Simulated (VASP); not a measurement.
# PbF2 (Fluorocronite) (Fm-3m) in VASP: further runs

The runs below take PbF2 (Fluorocronite) through single point, relaxation of cell and atoms, with RPBE.

Everything below comes from runs of VASP 6.6.1. Logs are shortened: lines on timing, memory, paths and dates and some standing lists are left out, and cuts for length are marked.

## Step 1: The cell of the first run

The structure is cubic, space group Fm-3m (No. 225). Conventional cell: a = 6.098 Å, b = 6.098 Å, c = 6.098 Å, α = 90.00°, β = 90.00°, γ = 90.00°. Pb (site symmetry m-3m) has 8 F at 2.64 Å within 3.5 Å. F (site symmetry -43m) has 4 Pb at 2.64 Å and 6 F at 3.05 Å within 3.5 Å.

## Step 2: Single point, RPBE

INCAR

```
PREC = Accurate
ENCUT = 520
EDIFF = 1E-6
ISMEAR = 0
SIGMA = 0.02
LREAL = False
LASPH = True
NELM = 80
ALGO = Normal
ISIF = 2
LWAVE = False
LCHARG = True
GGA = RP
LELF = True
LVHAR = True
NBANDS = 21
```

KPOINTS

```
regular mesh
0
Gamma
  6 6 6
```

POSCAR

```
PbF2
1.0
    0.0000000000      3.0489537199      3.0489537199
    3.0489537199      0.0000000000      3.0489537199
    3.0489537199      3.0489537199      0.0000000000
Pb F
1 2
Direct
    0.0000000000      0.0000000000      0.0000000000
    0.2500000000      0.2500000000      0.2500000000
    0.7500000000      0.7500000000      0.7500000000
```

Potentials or basis: VASP PAW PBE potentials, release 64 (Pb_d, F).

The run is started by

```
$ cat potpaw_PBE.64/Pb_d/POTCAR potpaw_PBE.64/F/POTCAR > POTCAR
$ mpirun -np 1 vasp_std > vasp.out
```

OUTCAR:

```text
PREC = Accurate
   ENCUT = 520
   EDIFF = 1E-6
   ISMEAR = 0
   LREAL = False
   LASPH = True
   NELM = 80
   ISIF = 2
   GGA = RP

 ion  position               nearest neighbor table
   1  0.000  0.000  0.000-   3 2.64   3 2.64   3 2.64   2 2.64   3 2.64   2 2.64   2 2.64   2 2.64

   2  0.250  0.250  0.250-   1 2.64   1 2.64   1 2.64   1 2.64
   3  0.750  0.750  0.750-   1 2.64   1 2.64   1 2.64   1 2.64

  LATTYP: Found a face centered cubic cell.
 ALAT       =     6.0979074398

  Lattice vectors:

 A1 = (   0.0000000000,   3.0489537199,   3.0489537199)
 A2 = (   3.0489537199,   0.0000000000,   3.0489537199)
 A3 = (   3.0489537199,   3.0489537199,   0.0000000000)

Analysis of symmetry for initial positions (statically):
=====================================================================
 Subroutine PRICEL returns:
 Original cell was already a primitive cell.

 Routine SETGRP: Setting up the symmetry group for a
 face centered cubic supercell.

 Subroutine GETGRP returns: Found 48 space group operations
 (whereof 48 operations were pure point group operations)
 out of a pool of 48 trial point group operations.

The static configuration has the point symmetry O_h .

Analysis of symmetry for dynamics (positions and initial velocities):
=====================================================================
 Subroutine PRICEL returns:
 Original cell was already a primitive cell.

 Routine SETGRP: Setting up the symmetry group for a
 face centered cubic supercell.

 Subroutine GETGRP returns: Found 48 space group operations
 (whereof 48 operations were pure point group operations)
 out of a pool of 48 trial point group operations.

The dynamic configuration has the point symmetry O_h .

 Subroutine INISYM returns: Found 48 space group operations
 (whereof 48 operations are pure point group operations),
 and found     1 'primitive' translations

----------------------------------------------------------------------------------------

                                     Primitive cell

  volume of cell :      56.6869

  direct lattice vectors                    reciprocal lattice vectors
     0.000000000  3.048953720  3.048953720    -0.163990682  0.163990682  0.163990682
     3.048953720  0.000000000  3.048953720     0.163990682 -0.163990682  0.163990682
     3.048953720  3.048953720  0.000000000     0.163990682  0.163990682 -0.163990682

  length of vectors
     4.311871702  4.311871702  4.311871702     0.284040193  0.284040193  0.284040193

  position of ions in fractional coordinates (direct lattice)
     0.000000000  0.000000000  0.000000000
     0.250000000  0.250000000  0.250000000
     0.750000000  0.750000000  0.750000000

  ion indices of the primitive-cell ions
   primitive index   ion index
                 1           1
                 2           2
                 3           3

----------------------------------------------------------------------------------------

 KPOINTS: regular mesh

Automatic generation of k-mesh.
 Grid dimensions read from file:
 generate k-points for:    6    6    6

 Generating k-lattice:

  Cartesian coordinates                     Fractional coordinates (reciprocal lattice)
    -0.027331780  0.027331780  0.027331780     0.166666667  0.000000000  0.000000000
     0.027331780 -0.027331780  0.027331780     0.000000000  0.166666667  0.000000000
     0.027331780  0.027331780 -0.027331780     0.000000000  0.000000000  0.166666667

  Length of vectors
     0.047340032  0.047340032  0.047340032

  Shift w.r.t. Gamma in fractional coordinates (k-lattice)
     0.000000000  0.000000000  0.000000000

 Subroutine IBZKPT returns following result:
 ===========================================

 Found     16 irreducible k-points:

 Following reciprocal coordinates:
            Coordinates               Weight
  0.000000  0.000000  0.000000      1.000000
  0.166667  0.000000  0.000000      8.000000
  0.333333  0.000000  0.000000      8.000000
  0.500000  0.000000  0.000000      4.000000
  0.166667  0.166667  0.000000      6.000000
  0.333333  0.166667  0.000000     24.000000
[... 8 lines left out ...]
 -0.333333  0.333333  0.166667     24.000000
 -0.333333  0.500000  0.166667     12.000000
   k-points           NKPTS =     16   k-points in BZ     NKDIM =     16   number of bands    NBANDS=     21
   number of dos      NEDOS =    301   number of ions     NIONS =      3
   total plane-waves  NPLWV =  32768
   dimension x,y,z NGX =    32 NGY =   32 NGZ =   32
   dimension x,y,z NGXF=    64 NGYF=   64 NGZF=   64
   ions per type =               1   2
   NGX,Y,Z   is equivalent  to a cutoff of  12.34, 12.34, 12.34 a.u.
   NGXF,Y,Z  is equivalent  to a cutoff of  24.68, 24.68, 24.68 a.u.
 SYSTEM =  unknown system
   PREC   = accura    normal or accurate (medium, high low for compatibility)
   ISTART =      0    job   : 0-new  1-cont  2-samecut
   ICHARG =      2    charge: 1-file 2-atom 10-const
   ISPIN  =      1    spin polarized calculation?
   LNONCOLLINEAR =      F non collinear calculations
   LSORBIT =      F    spin-orbit coupling
   LASPH  =      T    aspherical Exc in radial PAW
   ENCUT  =  520.0 eV  38.22 Ry    6.18 a.u.   8.02  8.02  8.02*2*pi/ulx,y,z
   NELM   =     80;   NELMIN=  2; NELMDL= -5     # of ELM steps
   EDIFF  = 0.1E-05   stopping-criterion for ELM
   LREAL  =      F    real-space projection
   EDIFFG = 0.1E-04   stopping-criterion for IOM
   NSW    =      0    number of steps for IOM
   IBRION =     -1    ionic relax: 0-MD 1-quasi-New 2-CG
   NFREE  =      0    steps in history (QN), initial steepest desc. (CG)
   ISIF   =      2    stress and relaxation
   ISYM   =      2    0-nonsym 1-usesym 2-fastsym
   POTIM  = 0.5000    time-step for ionic-motion
   TEBEG  =    0.0;   TEEND  =   0.0 temperature during run
   PSTRESS=    0.0 pullay stress
   NELECT =      28.0000    total number of electrons
   NUPDOWN=      -1.0000    fix difference up-down
   EMIN   =  10.00;   EMAX   =-10.00  energy-range for DOS
   EFERMI =   0.00;   METHOD = LEGACY
   ISMEAR =     0;   SIGMA  =   0.02  broadening in eV -4-tet -1-fermi 0-gaus
   EFERMI_NEDOS =   21; number of points for ismear=-14 and -15
   IALGO  =     38    algorithm
   IMIX   =      4    mixing-type and parameters
     AMIX     =   0.40;   BMIX     =  1.00
     AMIX_MAG =   1.60;   BMIX_MAG =  1.00
  volume/ion in A,a.u.               =      18.90       127.51
  Fermi-wavevector in a.u.,A,eV,Ry     =   1.294097  2.445488 22.785484  1.674686
  Thomas-Fermi vector in A             =   2.425701
   LORBIT       =      0    0 simple, 1 ext, 2 COOP (PROOUT), +10 PAW based schemes
   GGA     = RP    functional components
   LHFCALC =     F    Hartree Fock is set to
   AEXX    =    0.0000 exact exchange contribution
   IVDW    =     0    specifies the selected vdW correction
   LEPSILON=     F    determine dielectric tensor
   LRPA    =     F    only Hartree local field effects (RPA)
 non-spin polarized calculation
 Gauss-broadening in eV      SIGMA  =   0.02
  energy-cutoff  :      520.00
  volume of cell :       56.69
 maximum number of plane-waves:      1544
   NGX = 17   NGY = 17   NGZ = 17

 number of electron      28.0000009 magnetization

 Free energy of the ion-electron system (eV)
  ---------------------------------------------------
  ext. energy  EPLUGINS =         0.00000000
  ---------------------------------------------------
  free energy    TOTEN  =       -13.55166737 eV

  energy without entropy =      -13.55166737  energy(sigma->0) =      -13.55166737

 E-fermi :   1.2889     XC(G=0):  -8.6247

 val. band max:        1.1213287792   @ k =   0.5000   0.0000   0.0000
 cond. band min:       5.6437460436   @ k =   0.5000   0.5000   0.0000
 fundamental gap:      4.5224172644
 Fermi energy:         1.2888708427

 k-point     1 :       0.0000    0.0000    0.0000
  band No.  band energies     occupation
      1     -19.4588      2.00000
      2     -18.9876      2.00000
      3     -13.3853      2.00000
      4     -13.3853      2.00000
      5     -13.3853      2.00000
      6     -13.3664      2.00000
[... 13 lines left out ...]
     20      16.2651      0.00000
     21      18.2374      0.00000

 k-point     2 :       0.1667    0.0000    0.0000
  band No.  band energies     occupation
      1     -19.4197      2.00000
      2     -19.0239      2.00000
      3     -13.3802      2.00000
      4     -13.3802      2.00000
      5     -13.3645      2.00000
      6     -13.3645      2.00000
[... 13 lines left out ...]
     20      15.6629      0.00000
     21      17.4475      0.00000

 k-point     3 :       0.3333    0.0000    0.0000
  band No.  band energies     occupation
      1     -19.3261      2.00000
      2     -19.1079      2.00000
      3     -13.3818      2.00000
      4     -13.3818      2.00000
      5     -13.3484      2.00000
      6     -13.3484      2.00000
[... 13 lines left out ...]
     20      15.0890      0.00000
     21      15.8711      0.00000

 k-point     4 :       0.5000    0.0000    0.0000
  band No.  band energies     occupation
      1     -19.2400      2.00000
      2     -19.1875      2.00000
      3     -13.3844      2.00000
      4     -13.3844      2.00000
      5     -13.3385      2.00000
      6     -13.3385      2.00000
[... 13 lines left out ...]
     20      14.9258      0.00000
     21      15.0613      0.00000

 k-point     5 :       0.1667    0.1667    0.0000
  band No.  band energies     occupation
      1     -19.4081      2.00000
      2     -19.0338      2.00000
      3     -13.3715      2.00000
      4     -13.3714      2.00000
      5     -13.3714      2.00000
      6     -13.3623      2.00000
[... 13 lines left out ...]
     20      16.5349      0.00000
     21      17.3099      0.00000
[... 190 lines left out ...]
     20      17.9801      0.00000
     21      18.3525      0.00000

 k-point    14 :       0.5000    0.3333    0.1667
  band No.  band energies     occupation
      1     -19.2747      2.00000
      2     -19.1494      2.00000
      3     -13.3783      2.00000
      4     -13.3623      2.00000
      5     -13.3456      2.00000
      6     -13.3177      2.00000
[... 13 lines left out ...]
     20      16.7485      0.00000
     21      17.4590      0.00000

 k-point    15 :      -0.3333    0.3333    0.1667
  band No.  band energies     occupation
      1     -19.2162      2.00000
      2     -19.2030      2.00000
      3     -13.3775      2.00000
      4     -13.3632      2.00000
      5     -13.3359      2.00000
      6     -13.2974      2.00000
[... 13 lines left out ...]
     20      17.4436      0.00000
     21      17.4857      0.00000

 k-point    16 :      -0.3333    0.5000    0.1667
  band No.  band energies     occupation
      1     -19.2293      2.00000
      2     -19.1867      2.00000
      3     -13.3817      2.00000
      4     -13.3562      2.00000
      5     -13.3283      2.00000
      6     -13.3046      2.00000
[... 13 lines left out ...]
     20      16.2434      0.00000
     21      17.7869      0.00000

------------------------ aborting loop because EDIFF is reached ----------------------------------------

  FORCE on cell =-STRESS in cart. coord.  units (eV):
  Direction    XX          YY          ZZ          XY          YZ          ZX
  --------------------------------------------------------------------------------------
  -------------------------------------------------------------------------------------
  Total       -0.0644789     -0.0644789     -0.0644789     -0.0000000      0.0000000      0.0000000
  in kB       -1.8224070     -1.8224070     -1.8224070     -0.0000000      0.0000000      0.0000000
  external PRESSURE =      -1.8224070 kB  Pullay stress =       0.0000000 kB

 VOLUME and BASIS-vectors are now :
 -----------------------------------------------------------------------------
  energy-cutoff  :      520.00
  volume of cell :       56.69
      direct lattice vectors                 reciprocal lattice vectors
     0.000000000  3.048953720  3.048953720    -0.163990682  0.163990682  0.163990682
     3.048953720  0.000000000  3.048953720     0.163990682 -0.163990682  0.163990682
     3.048953720  3.048953720  0.000000000     0.163990682  0.163990682 -0.163990682

 POSITION                                       TOTAL-FORCE (eV/Angst)
 -----------------------------------------------------------------------------------
      0.00000      0.00000      0.00000         0.000000      0.000000     -0.000000
      1.52448      1.52448      1.52448        -0.000000     -0.000000     -0.000000
      4.57343      4.57343      4.57343         0.000000      0.000000      0.000000
 -----------------------------------------------------------------------------------
    total drift:                                0.000000     -0.000000      0.000000

  FREE ENERGIE OF THE ION-ELECTRON SYSTEM (eV)
  ---------------------------------------------------
  free  energy   TOTEN  =       -13.5516673688 eV

  energy  without entropy=      -13.5516673688  energy(sigma->0) =      -13.55166737
```

Run time: 20 s. Hardware: 1 thread of AMD EPYC 7R43 (Zen 3), shared host; peak memory 0.14 GiB.

What came out:

* Free energy: -13.5517 eV
* Pressure: -0.2 GPa
* Band gap on the k mesh: 4.52 eV, indirect (least direct gap 4.67 eV)

Levels at points of the mesh, in eV from the valence-band top:
```
           k point  band 10  band 11  band 12  band 13  band 14  band 15  band 16  band 17  band 18  band 19
(0.00, 0.00, 0.00)    -1.95    -1.95    -1.49    -1.49    -1.49     6.74     6.74     6.74    10.69    15.14
(0.50, 0.00, 0.00)    -2.10    -2.10    -1.65    -1.65     0.00     5.14     7.45     7.45    13.34    13.80
(0.50, 0.50, 0.00)    -2.86    -1.13    -1.13    -1.12    -0.15     4.52     7.65     7.65     9.43    14.01
```

Caveat: the PAW data sets were made with another functional, which shifts forces and pressure a little; spin-orbit coupling is left out, which moves the levels of the heavy elements.

## Step 3: Relaxation of cell and atoms, RPBE

INCAR

```
SYSTEM = PbF2
ALGO     = Normal         ! electronic algorithm
EDIFF    = 1E-6           ! SCF threshold, eV
EDIFFG   = -0.005         ! ionic threshold
ENCUT    = 600            ! plane-wave cutoff, eV
GGA      = RP             ! functional
IBRION   = 2              ! ionic algorithm
ISIF     = 3              ! what is computed and relaxed
ISMEAR   = 0              ! smearing method
LASPH    = .True.         ! aspherical terms in the spheres
LCHARG   = .False.        ! write CHGCAR
LREAL    = .False.        ! projectors in reciprocal space
LWAVE    = .False.        ! write WAVECAR
NELM     = 60             ! most SCF steps
NSW      = 100            ! ionic steps
PREC     = Accurate       ! precision mode
SIGMA    = 0.02           ! smearing width, eV
```

KPOINTS

```
k-points
0
Gamma
  6 6 6
  0 0 0
```

POSCAR is that of step 2.

Potentials or basis: VASP PAW PBE potentials, release 64 (Pb_d, F).

The run is started by

```
$ cat potpaw_PBE.64/Pb_d/POTCAR potpaw_PBE.64/F/POTCAR > POTCAR
$ mpirun -np 1 vasp_std > vasp.out
```

It took 44 s on 1 thread of AMD EPYC 7R43 (Zen 3), shared host; peak memory 0.18 GiB.

Results (log left out):

```yaml
Free_energy: -13.5564 eV
Relaxed_volume: 18.82 Å³/atom
Relaxed_cell: a = 4.306 Å, b = 4.306 Å, c = 4.306 Å, α = 60.00°, β = 60.00°, γ = 60.00°
Space_group_after_relaxing_to_0.05_Å: Fm-3m (No. 225)
Energy_gained_by_relaxing: 0.1 meV/atom
Ionic_steps: 2
Pressure_after_relaxing: 0.0 GPa
Band_gap_on_the_k_mesh: 4.53 eV, indirect (least direct gap 4.67 eV)
```

The path:
```tsv
step	energy change (eV)	largest force (eV/Å)	pressure (GPa)	volume (Å³)
1	0.0000	0.0000	-0.24	56.69
2	-0.0002	0.0000	-0.01	56.46
```

Final structure:
```
CELL_PARAMETERS angstrom
0.00000 3.04485 3.04485
3.04485 0.00000 3.04485
3.04485 3.04485 0.00000
ATOMIC_POSITIONS crystal
Pb 0.00000 0.00000 0.00000
F 0.25000 0.25000 0.25000
F 0.75000 0.75000 0.75000
```

Levels at points of the mesh, in eV from the valence-band top:
```
           k point  band 11  band 12  band 13  band 14  band 15  band 16  band 17  band 18
(0.00, 0.00, 0.00)    -1.97    -1.51    -1.51    -1.51     6.75     6.75     6.75    10.71
(0.50, 0.00, 0.00)    -2.12    -1.67    -1.67     0.00     5.15     7.47     7.47    13.36
(0.50, 0.50, 0.00)    -1.15    -1.15    -1.13    -0.15     4.53     7.67     7.67     9.43
```

Caveat: the PAW data sets were made with another functional, which shifts forces and pressure a little; spin-orbit coupling is left out, which moves the levels of the heavy elements.
